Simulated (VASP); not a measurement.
# Relaxed cell of TePd: a test of cutoff and mesh, part 2 of 2

Aim: test the relaxed volume of TePd against cutoff and mesh. The starting structure is a measured crystal structure from the Crystallography Open Database.

VASP 6.6.1.

Results so far: reference 21.00 Å³ an atom; a cutoff of 250 eV 20.83 Å³ an atom; a 6×6×4 mesh 21.00 Å³ an atom.

### Step 5. Relaxation with a cutoff of 600 eV

Level of this step: PBEsol; plane waves and PAW (Te, Pd) (VASP).

Against step 2 the input has ENCUT = 600.

The input, INCAR:

```
SYSTEM = TePd
PREC = Accurate
ENCUT = 600
EDIFF = 1E-06
NELM = 100
ISMEAR = 1
SIGMA = 0.15
LREAL = .FALSE.
ALGO = Normal
GGA = PS
NBANDS = 22
LORBIT = 11
LWAVE = .FALSE.
LCHARG = .FALSE.
KPAR = 4
IBRION = 2
NSW = 50
ISIF = 3
EDIFFG = -0.01
```

The input, POSCAR:

```
TePd
1.0
    4.1521000000      0.0000000000      0.0000000000
   -2.0760500000      3.5958240791      0.0000000000
    0.0000000000      0.0000000000      5.6719000000
Te Pd
2 2
Direct
    0.6666666667      0.3333333333      0.7500000000
    0.3333333333      0.6666666667      0.2500000000
    0.0000000000      0.0000000000      0.5000000000
    0.0000000000      0.0000000000      0.0000000000
```

The input, KPOINTS:

```
Automatic mesh
0
Gamma
10 10 6
0 0 0
```

Potentials, in the order of the species: Te and Pd (PBE family, release 64).

Run with:

```bash
mpirun -np 4 vasp_std
```

What it wrote:

```text
[... set-up lines as in an earlier step ...]
 entering main loop
       N       E                     dE             d eps       ncg     rms          rms(c)
DAV:   1     0.189801953404E+03    0.18980E+03   -0.15328E+04  2464   0.145E+03
DAV:   2    -0.122979674406E+02   -0.20210E+03   -0.18995E+03  2764   0.276E+02
DAV:   3    -0.206801732607E+02   -0.83822E+01   -0.81428E+01  2968   0.548E+01
DAV:   4    -0.208107729108E+02   -0.13060E+00   -0.13054E+00  2804   0.729E+00
[...]
DAV:  13    -0.205019280415E+02    0.66938E-05   -0.86191E-06  2860   0.226E-02    0.227E-02
DAV:  14    -0.205019256038E+02    0.24376E-05   -0.38760E-06  2338   0.182E-02    0.768E-03
DAV:  15    -0.205019252582E+02    0.34563E-06   -0.11924E-06  1364   0.868E-03
   1 F= -.20501925E+02 E0= -.20500824E+02  d E =-.205019E+02
[...]
2 F= -.20503026E+02 E0= -.20501922E+02  d E =-.110076E-02
[...]
3 F= -.20504947E+02 E0= -.20503840E+02  d E =-.302194E-02
[...]
4 F= -.20506015E+02 E0= -.20504962E+02  d E =-.106777E-02
[...]
5 F= -.20506148E+02 E0= -.20505129E+02  d E =-.120042E-02
[...]
reached required accuracy - stopping structural energy minimisation
```

Run time: 3.7 min. Hardware: 4 MPI ranks of AMD EPYC 7R43, shared host; peak memory 1.1 GiB; 13 min of CPU time.

Parts of OUTCAR (step 5):

```text
  Total       -0.0123211     -0.0123211      0.0399054      0.0000000      0.0000000      0.0000000
  in kB       -0.2350423     -0.2350423      0.7612493      0.0000000      0.0000000      0.0000000
  external PRESSURE =       0.0970549 kB  Pullay stress =       0.0000000 kB

 POSITION                                       TOTAL-FORCE (eV/Angst)
 -----------------------------------------------------------------------------------
      2.07960      1.20066      4.20463         0.000000     -0.000000      0.000000
     -0.00000      2.40131      1.40154        -0.000000      0.000000      0.000000
      0.00000     -0.00000      2.80308        -0.000000      0.000000      0.000000
      0.00000      0.00000      0.00000        -0.000000     -0.000000      0.000000
 -----------------------------------------------------------------------------------
    total drift:                               -0.000000      0.000000     -0.000000

  FREE ENERGIE OF THE ION-ELECTRON SYSTEM (eV)
  ---------------------------------------------------
  free  energy   TOTEN  =       -20.5061476234 eV

  energy  without entropy=      -20.5030903368  energy(sigma->0) =      -20.50512853

[... 2 parts as in an earlier step ...]

[... 2 further parts left out ...]
[key lines of the parts left out:]
E-fermi :   9.1685
```

With a cutoff of 600 eV the cell ends at 20.997 Å³ an atom, -0.03 % from the reference.

### Step 6. Relaxation with a 14×14×10 mesh

Against step 2 the input has a 14×14×10 mesh.

INCAR: that of step 5 with these lines changed.

```diff
@@ -2,3 +2,3 @@
 PREC = Accurate
-ENCUT = 600
+ENCUT = 450
 EDIFF = 1E-06
```

POSCAR is that of step 5.

The input, KPOINTS:

```
Automatic mesh
0
Gamma
14 14 10
0 0 0
```

Run with:

```bash
mpirun -np 4 vasp_std
```

What it wrote:

```text
[... set-up lines as in an earlier step ...]
 entering main loop
       N       E                     dE             d eps       ncg     rms          rms(c)
DAV:   1     0.158433034292E+03    0.15843E+03   -0.12850E+04  6352   0.114E+03
DAV:   2    -0.140422454997E+02   -0.17248E+03   -0.16136E+03  7302   0.244E+02
DAV:   3    -0.207162376298E+02   -0.66740E+01   -0.65247E+01  7550   0.480E+01
DAV:   4    -0.208140374347E+02   -0.97800E-01   -0.97746E-01  7622   0.625E+00
[...]
DAV:  13    -0.205041651691E+02    0.91296E-05   -0.11403E-05  7472   0.269E-02    0.250E-02
DAV:  14    -0.205041623413E+02    0.28278E-05   -0.44660E-06  6514   0.191E-02    0.812E-03
DAV:  15    -0.205041619054E+02    0.43584E-06   -0.13262E-06  3540   0.959E-03
   1 F= -.20504162E+02 E0= -.20503618E+02  d E =-.205042E+02
[...]
2 F= -.20505039E+02 E0= -.20504521E+02  d E =-.877265E-03
[...]
3 F= -.20506625E+02 E0= -.20506094E+02  d E =-.246290E-02
[...]
4 F= -.20507492E+02 E0= -.20506974E+02  d E =-.867240E-03
[...]
5 F= -.20507607E+02 E0= -.20507102E+02  d E =-.981862E-03
[...]
reached required accuracy - stopping structural energy minimisation
```

The job ended after 4.4 min (4 MPI ranks; peak memory 1.2 GiB).

OUTCAR, selected parts (step 6):

```text
  Total       -0.0163437     -0.0163437      0.0336983      0.0000000     -0.0000000      0.0000000
  in kB       -0.3115059     -0.3115059      0.6422785      0.0000000     -0.0000000      0.0000000
  external PRESSURE =       0.0064223 kB  Pullay stress =       0.0000000 kB

 POSITION                                       TOTAL-FORCE (eV/Angst)
 -----------------------------------------------------------------------------------
      2.07940      1.20054      4.20909         0.000000      0.000000      0.000000
     -0.00000      2.40109      1.40303        -0.000000     -0.000000      0.000000
      0.00000      0.00000      2.80606        -0.000000     -0.000000      0.000000
      0.00000      0.00000      0.00000        -0.000000     -0.000000      0.000000
 -----------------------------------------------------------------------------------
    total drift:                               -0.000000      0.000000     -0.000000

  FREE ENERGIE OF THE ION-ELECTRON SYSTEM (eV)
  ---------------------------------------------------
  free  energy   TOTEN  =       -20.5076066687 eV

  energy  without entropy=      -20.5060918325  energy(sigma->0) =      -20.50710172

[... 1 part as in an earlier step ...]

[... 3 further parts left out ...]
[key lines of the parts left out:]
E-fermi :   9.1787
```

With a 14×14×10 mesh the cell ends at 21.015 Å³ an atom, +0.05 % from the reference.

### Step 7. All runs side by side

| run | volume (Å³/atom) | change (%) | pressure left (GPa) | core minutes |
| --- | --- | --- | --- | --- |
| reference | 21.004 | - | 0.01 | 7.47 |
| a cutoff of 250 eV | 20.833 | -0.82 | -0.01 | 5.07 |
| a 6×6×4 mesh | 20.997 | -0.03 | 0.0 | 4.73 |
| a cutoff of 600 eV | 20.997 | -0.03 | 0.01 | 14.8 |
| a 14×14×10 mesh | 21.015 | 0.05 | 0.0 | 17.5 |

Core minutes are wall time times ranks, summed over the relaxations behind a row (those for a bulk modulus apart), on shared hosts.

### Step 8. Results

```
volume of the reference                          : 21.00 Å³/atom
volume against the reference, a cutoff of 250 eV : -0.82 %
volume against the reference, a 6×6×4 mesh       : -0.03 %
volume against the reference, a cutoff of 600 eV : -0.03 %
volume against the reference, a 14×14×10 mesh    : +0.05 %
```

The volume moves most with a cutoff of 250 eV: -0.82 % against the reference (450 eV, 10×10×6 mesh). On finer settings it changes by -0.03 % with a cutoff of 600 eV and +0.05 % with a 14×14×10 mesh. A cell that shrinks at the lower cutoff is the usual mark of Pulay stress, the error that a plane-wave basis makes when it is kept while the volume changes. Further runs on this material are not shown.

[Lines on the potential files, build, host, timing and source positions are cut from VASP's logs without a mark.]

[Logs are printed without paths, hosts, clocks, repeated set-up lines and the standing remarks that a program may print on its own settings, such as how far it seeks lower states.]

[Hosts, paths, dates, database ids (printed as entryN), source tags and the programs' standing remarks are cut or masked in the printed files.]
